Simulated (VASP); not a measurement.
# NaCl (Pm-3m) in VASP: single point with PBEsol

Aim: the single point of NaCl with PBEsol.

All numbers are computed with VASP 6.6.1; they aren't measurements. Logs are shortened: lines on timing, memory, paths and dates and some standing lists are left out, and cuts for length are marked.

## 1. The cell of the first run

Symmetry: Pm-3m, No. 221, cubic system. The conventional cell has a = 3.412 Å, b = 3.412 Å, c = 3.412 Å, α = 90.00°, β = 90.00°, γ = 90.00°. Within 3.9 Å of Na (site symmetry m-3m) lie 8 Cl at 2.96 Å and 6 Na at 3.41 Å. Within 3.9 Å of Cl (site symmetry m-3m) lie 8 Na at 2.96 Å and 6 Cl at 3.41 Å.

## 2. Single point, PBEsol (19.87 Å³/atom)

INCAR reads:

```
  ALGO = Normal
  EDIFF = 1E-6
  ENCUT = 520
  GGA = PS
  ISIF = 2
  ISMEAR = 0
  LASPH = True
  LCHARG = False
  LREAL = False
  LWAVE = False
  NBANDS = 14
  NELM = 80
  PREC = Accurate
  SIGMA = 0.01
```

KPOINTS reads:

```
k-points
0
Gamma
  8 8 8
```

POSCAR reads:

```
NaCl
1.0
    3.4124744562      0.0000000000      0.0000000000
    0.0000000000      3.4124744562      0.0000000000
    0.0000000000      0.0000000000      3.4124744562
Na Cl
1 1
Direct
    0.0000000000      0.0000000000      0.0000000000
    0.5000000000      0.5000000000      0.5000000000
```

Potentials or basis: VASP PAW PBE potentials, release 64 (Na_pv, Cl).

The run is started by

```bash
$ cat potpaw_PBE.64/Na_pv/POTCAR potpaw_PBE.64/Cl/POTCAR > POTCAR
$ mpirun -np 1 vasp_std > vasp.out
```

OUTCAR:

```text
EDIFF = 1E-6
   ENCUT = 520
   GGA = PS
   ISIF = 2
   ISMEAR = 0
   LASPH = True
   LREAL = False
   NELM = 80
   PREC = Accurate

 ion  position               nearest neighbor table
   1  0.000  0.000  0.000-
   2  0.500  0.500  0.500-

  LATTYP: Found a simple cubic cell.
 ALAT       =     3.4124744562

  Lattice vectors:

 A1 = (   3.4124744562,   0.0000000000,   0.0000000000)
 A2 = (   0.0000000000,   3.4124744562,   0.0000000000)
 A3 = (   0.0000000000,   0.0000000000,   3.4124744562)

Analysis of symmetry for initial positions (statically):
=====================================================================
 Subroutine PRICEL returns:
 Original cell was already a primitive cell.

 Routine SETGRP: Setting up the symmetry group for a
 simple cubic supercell.

 Subroutine GETGRP returns: Found 48 space group operations
 (whereof 48 operations were pure point group operations)
 out of a pool of 48 trial point group operations.

The static configuration has the point symmetry O_h .

Analysis of symmetry for dynamics (positions and initial velocities):
=====================================================================
 Subroutine PRICEL returns:
 Original cell was already a primitive cell.

 Routine SETGRP: Setting up the symmetry group for a
 simple cubic supercell.

 Subroutine GETGRP returns: Found 48 space group operations
 (whereof 48 operations were pure point group operations)
 out of a pool of 48 trial point group operations.

The dynamic configuration has the point symmetry O_h .

 Subroutine INISYM returns: Found 48 space group operations
 (whereof 48 operations are pure point group operations),
 and found     1 'primitive' translations

----------------------------------------------------------------------------------------

                                     Primitive cell

  volume of cell :      39.7382

  direct lattice vectors                    reciprocal lattice vectors
     3.412474456  0.000000000  0.000000000     0.293042487  0.000000000  0.000000000
     0.000000000  3.412474456  0.000000000     0.000000000  0.293042487  0.000000000
     0.000000000  0.000000000  3.412474456     0.000000000  0.000000000  0.293042487

  length of vectors
     3.412474456  3.412474456  3.412474456     0.293042487  0.293042487  0.293042487

  position of ions in fractional coordinates (direct lattice)
     0.000000000  0.000000000  0.000000000
     0.500000000  0.500000000  0.500000000

  ion indices of the primitive-cell ions
   primitive index   ion index
                 1           1
                 2           2

----------------------------------------------------------------------------------------

 KPOINTS: k-points

Automatic generation of k-mesh.
 Grid dimensions read from file:
 generate k-points for:    8    8    8

 Generating k-lattice:

  Cartesian coordinates                     Fractional coordinates (reciprocal lattice)
     0.036630311  0.000000000  0.000000000     0.125000000  0.000000000  0.000000000
     0.000000000  0.036630311  0.000000000     0.000000000  0.125000000  0.000000000
     0.000000000  0.000000000  0.036630311     0.000000000  0.000000000  0.125000000

  Length of vectors
     0.036630311  0.036630311  0.036630311

  Shift w.r.t. Gamma in fractional coordinates (k-lattice)
     0.000000000  0.000000000  0.000000000

 Subroutine IBZKPT returns following result:
 ===========================================

 Found     35 irreducible k-points:

 Following reciprocal coordinates:
            Coordinates               Weight
  0.000000  0.000000  0.000000      1.000000
  0.125000  0.000000  0.000000      6.000000
  0.250000  0.000000  0.000000      6.000000
  0.375000  0.000000  0.000000      6.000000
  0.500000  0.000000  0.000000      3.000000
  0.125000  0.125000  0.000000     12.000000
[... 16 lines left out ...]
  0.375000  0.375000  0.125000     24.000000
  0.500000  0.375000  0.125000     24.000000
 [... further k-points ...]
   k-points           NKPTS =     35   k-points in BZ     NKDIM =     35   number of bands    NBANDS=     14
   number of dos      NEDOS =    301   number of ions     NIONS =      2
   total plane-waves  NPLWV =  21952
   dimension x,y,z NGX =    28 NGY =   28 NGZ =   28
   dimension x,y,z NGXF=    56 NGYF=   56 NGZF=   56
   ions per type =               1   1
   NGX,Y,Z   is equivalent  to a cutoff of  13.64, 13.64, 13.64 a.u.
   NGXF,Y,Z  is equivalent  to a cutoff of  27.28, 27.28, 27.28 a.u.
 SYSTEM =  unknown system
   PREC   = accura    normal or accurate (medium, high low for compatibility)
   ISTART =      0    job   : 0-new  1-cont  2-samecut
   ICHARG =      2    charge: 1-file 2-atom 10-const
   ISPIN  =      1    spin polarized calculation?
   LNONCOLLINEAR =      F non collinear calculations
   LSORBIT =      F    spin-orbit coupling
   LASPH  =      T    aspherical Exc in radial PAW
   ENCUT  =  520.0 eV  38.22 Ry    6.18 a.u.   6.34  6.34  6.34*2*pi/ulx,y,z
   NELM   =     80;   NELMIN=  2; NELMDL= -5     # of ELM steps
   EDIFF  = 0.1E-05   stopping-criterion for ELM
   LREAL  =      F    real-space projection
   EDIFFG = 0.1E-04   stopping-criterion for IOM
   NSW    =      0    number of steps for IOM
   IBRION =     -1    ionic relax: 0-MD 1-quasi-New 2-CG
   NFREE  =      0    steps in history (QN), initial steepest desc. (CG)
   ISIF   =      2    stress and relaxation
   ISYM   =      2    0-nonsym 1-usesym 2-fastsym
   POTIM  = 0.5000    time-step for ionic-motion
   TEBEG  =    0.0;   TEEND  =   0.0 temperature during run
   PSTRESS=    0.0 pullay stress
   NELECT =      14.0000    total number of electrons
   NUPDOWN=      -1.0000    fix difference up-down
   EMIN   =  10.00;   EMAX   =-10.00  energy-range for DOS
   EFERMI =   0.00;   METHOD = LEGACY
   ISMEAR =     0;   SIGMA  =   0.01  broadening in eV -4-tet -1-fermi 0-gaus
   EFERMI_NEDOS =   21; number of points for ismear=-14 and -15
   IALGO  =     38    algorithm
   IMIX   =      4    mixing-type and parameters
     AMIX     =   0.40;   BMIX     =  1.00
     AMIX_MAG =   1.60;   BMIX_MAG =  1.00
  volume/ion in A,a.u.               =      19.87       134.08
  Fermi-wavevector in a.u.,A,eV,Ry     =   1.156240  2.184977 18.189515  1.336892
  Thomas-Fermi vector in A             =   2.292862
   LORBIT       =      0    0 simple, 1 ext, 2 COOP (PROOUT), +10 PAW based schemes
   GGA     = PS    functional components
   LHFCALC =     F    Hartree Fock is set to
   AEXX    =    0.0000 exact exchange contribution
   IVDW    =     0    specifies the selected vdW correction
   LEPSILON=     F    determine dielectric tensor
   LRPA    =     F    only Hartree local field effects (RPA)
 non-spin polarized calculation
 Gauss-broadening in eV      SIGMA  =   0.01
  energy-cutoff  :      520.00
  volume of cell :       39.74
 maximum number of plane-waves:      1108
 NGX is ok and might be reduce to    28
   NGX = 13   NGY = 13   NGZ = 13

 number of electron      14.0000015 magnetization

 Free energy of the ion-electron system (eV)
  ---------------------------------------------------
  ext. energy  EPLUGINS =         0.00000000
  ---------------------------------------------------
  free energy    TOTEN  =        -6.72670501 eV

  energy without entropy =       -6.72670501  energy(sigma->0) =       -6.72670501

 E-fermi :   0.9978     XC(G=0):  -8.9350

 val. band max:        0.9382382232   @ k =   0.5000   0.5000   0.0000
 cond. band min:       5.0354928266   @ k =   0.0000   0.0000   0.0000
 fundamental gap:      4.0972546033
 Fermi energy:         0.9977864655

 k-point     1 :       0.0000    0.0000    0.0000
  band No.  band energies     occupation
      1     -20.8832      2.00000
      2     -20.8832      2.00000
      3     -20.8832      2.00000
      4     -12.7233      2.00000
      5       0.3699      2.00000
      6       0.3699      2.00000
      7       0.3699      2.00000
      8       5.0355      0.00000
      9       9.2493      0.00000
     10       9.2493      0.00000
     11      17.1247      0.00000
     12      17.1248      0.00000
     13      17.1256      0.00000
     14      17.2543      0.00000

 k-point     2 :       0.1250    0.0000    0.0000
  band No.  band energies     occupation
      1     -20.8918      2.00000
      2     -20.8825      2.00000
      3     -20.8825      2.00000
      4     -12.6621      2.00000
      5      -0.1984      2.00000
      6       0.4070      2.00000
      7       0.4070      2.00000
      8       5.5142      0.00000
      9       9.4294      0.00000
     10       9.6705      0.00000
     11      15.5965      0.00000
     12      15.5965      0.00000
     13      16.7665      0.00000
     14      17.2494      0.00000

 k-point     3 :       0.2500    0.0000    0.0000
  band No.  band energies     occupation
      1     -20.9123      2.00000
      2     -20.8806      2.00000
      3     -20.8806      2.00000
      4     -12.5080      2.00000
      5      -1.2618      2.00000
      6       0.4992      2.00000
      7       0.4992      2.00000
      8       6.4355      0.00000
      9       9.9544      0.00000
     10      10.4060      0.00000
     11      14.1757      0.00000
     12      14.1757      0.00000
     13      16.4736      0.00000
     14      16.7549      0.00000

 k-point     4 :       0.3750    0.0000    0.0000
  band No.  band energies     occupation
      1     -20.9327      2.00000
      2     -20.8788      2.00000
      3     -20.8788      2.00000
      4     -12.3435      2.00000
      5      -2.1132      2.00000
      6       0.5955      2.00000
      7       0.5955      2.00000
      8       7.3816      0.00000
      9      10.3420      0.00000
     10      10.7368      0.00000
     11      13.2207      0.00000
     12      13.2207      0.00000
     13      14.8434      0.00000
     14      17.8760      0.00000

 k-point     5 :       0.5000    0.0000    0.0000
  band No.  band energies     occupation
      1     -20.9411      2.00000
      2     -20.8780      2.00000
      3     -20.8780      2.00000
      4     -12.2719      2.00000
      5      -2.4306      2.00000
      6       0.6366      2.00000
      7       0.6366      2.00000
      8       7.9230      0.00000
      9       9.9593      0.00000
     10      11.2797      0.00000
     11      12.8851      0.00000
[... 276 lines left out ...]
 k-point    22 :       0.5000    0.2500    0.1250
  band No.  band energies     occupation
      1     -20.9325      2.00000
      2     -20.9018      2.00000
      3     -20.8827      2.00000
      4     -12.0712      2.00000
      5      -1.9942      2.00000
      6      -0.6034      2.00000
      7       0.3798      2.00000
      8       7.9992      0.00000
      9       9.7368      0.00000
     10      10.5662      0.00000
     11      12.6980      0.00000
     12      14.1677      0.00000
     13      14.5105      0.00000
     14      18.5488      0.00000

 k-point    23 :       0.3750    0.3750    0.1250
  band No.  band energies     occupation
      1     -20.9218      2.00000
      2     -20.9196      2.00000
      3     -20.8817      2.00000
      4     -12.0069      2.00000
      5      -1.5112      2.00000
      6      -1.3683      2.00000
      7       0.4490      2.00000
      8       7.2824      0.00000
      9      10.0502      0.00000
     10      11.0830      0.00000
     11      12.2144      0.00000
     12      14.5267      0.00000
     13      14.6885      0.00000
     14      18.4132      0.00000

 k-point    24 :       0.5000    0.3750    0.1250
  band No.  band energies     occupation
      1     -20.9279      2.00000
      2     -20.9189      2.00000
      3     -20.8810      2.00000
      4     -11.9530      2.00000
      5      -1.7207      2.00000
      6      -1.3237      2.00000
      7       0.5030      2.00000
      8       6.9196      0.00000
      9      10.4969      0.00000
     10      10.7868      0.00000
     11      12.0979      0.00000
     12      14.7363      0.00000
     13      14.8195      0.00000
     14      17.9990      0.00000

 [... further k-points ...]
[... 5 lines left out ...]
  --------------------------------------------------------------------------------------
  -------------------------------------------------------------------------------------
  Total        0.2324005      0.2324005      0.2324005      0.0000000      0.0000000     -0.0000000
  in kB        9.3699951      9.3699951      9.3699951      0.0000000      0.0000000     -0.0000000
  external PRESSURE =       9.3699951 kB  Pullay stress =       0.0000000 kB

 VOLUME and BASIS-vectors are now :
 -----------------------------------------------------------------------------
  energy-cutoff  :      520.00
  volume of cell :       39.74
      direct lattice vectors                 reciprocal lattice vectors
     3.412474456  0.000000000  0.000000000     0.293042487  0.000000000  0.000000000
     0.000000000  3.412474456  0.000000000     0.000000000  0.293042487  0.000000000
     0.000000000  0.000000000  3.412474456     0.000000000  0.000000000  0.293042487

 POSITION                                       TOTAL-FORCE (eV/Angst)
 -----------------------------------------------------------------------------------
      0.00000      0.00000      0.00000         0.000000      0.000000      0.000000
      1.70624      1.70624      1.70624         0.000000      0.000000      0.000000
 -----------------------------------------------------------------------------------
    total drift:                                0.000000      0.000000      0.000000

  FREE ENERGIE OF THE ION-ELECTRON SYSTEM (eV)
  ---------------------------------------------------
  free  energy   TOTEN  =        -6.7267050100 eV

  energy  without entropy=       -6.7267050100  energy(sigma->0) =       -6.72670501
```

Run time: 13 s. Hardware: 1 thread of AMD EPYC 9R45 (Zen 5), shared host; peak memory 0.12 GiB.

What came out:

* Free energy: -6.7267 eV
* Pressure: 0.9 GPa
* Band gap on the k mesh: 4.10 eV (least direct gap 4.67 eV)

Levels at points of the mesh, in eV from the valence-band top:
```
           k point  band 3  band 4  band 5  band 6  band 7  band 8  band 9  band 10  band 11  band 12
(0.00, 0.00, 0.00)  -21.82  -13.66   -0.57   -0.57   -0.57    4.10    8.31     8.31    16.19    16.19
(0.50, 0.00, 0.00)  -21.82  -13.21   -3.37   -0.30   -0.30    6.98    9.02    10.34    11.95    11.95
(0.50, 0.50, 0.00)  -21.81  -12.89   -2.60   -2.60    0.00    5.39    9.89    11.38    11.38    12.64
(0.50, 0.50, 0.50)  -21.86  -12.55   -2.13   -2.13   -2.13    6.95    6.95     6.95    12.27    16.49
```

Caveat: the PAW data sets were made with another functional, which shifts forces and pressure a little.
